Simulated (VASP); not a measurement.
CsO2, 3 atoms in the cell. The structure is orthorhombic, space group Cmmm (No. 65). The conventional cell has a = 4.949 Å, b = 6.742 Å, c = 3.951 Å, α = 90.00°, β = 90.00°, γ = 90.00°. Cs (site symmetry mmm) has 12 O at 3.24 to 3.34 Å as nearest neighbours. Around O (site symmetry m2m) lie 1 O at 1.35 Å. The cell comes from a database or a generator and needn't be the stable form of this composition.

```yaml
Program: VASP 6.6.1
Task: single point
Functional: PBE
Potentials_or_basis: VASP PAW PBE potentials, release 64 (Cs_sv, O)
Cutoff: 520 eV
k_mesh: 12 × 12 × 10
Occupations: gaussian, width 0.1 eV
Spin: collinear spin, typed start
Starting_moments: "[0.0, 0.35, 0.35] μB"
Dipole_correction: no
Further_INCAR_settings: ALGO = Fast; EDIFF = 1e-07; NBANDS = 22
```

Potentials or basis: VASP PAW PBE potentials, release 64 (Cs_sv, O).

The run is started by

```console
$ cat potpaw_PBE.64/Cs_sv/POTCAR potpaw_PBE.64/O/POTCAR > POTCAR
$ mpirun -np 1 vasp_std > vasp.out
```

Hardware: 1 thread of Intel(R) Xeon(R) Platinum 8488C (Sapphire Rapids), on a shared host.

Q: Estimate the wall time of this run.

A: It took 10 min on 1 thread of Intel(R) Xeon(R) Platinum 8488C (Sapphire Rapids), on a shared host, peak memory 0.59 GiB. Counts: scf iterations 18, k points 258.
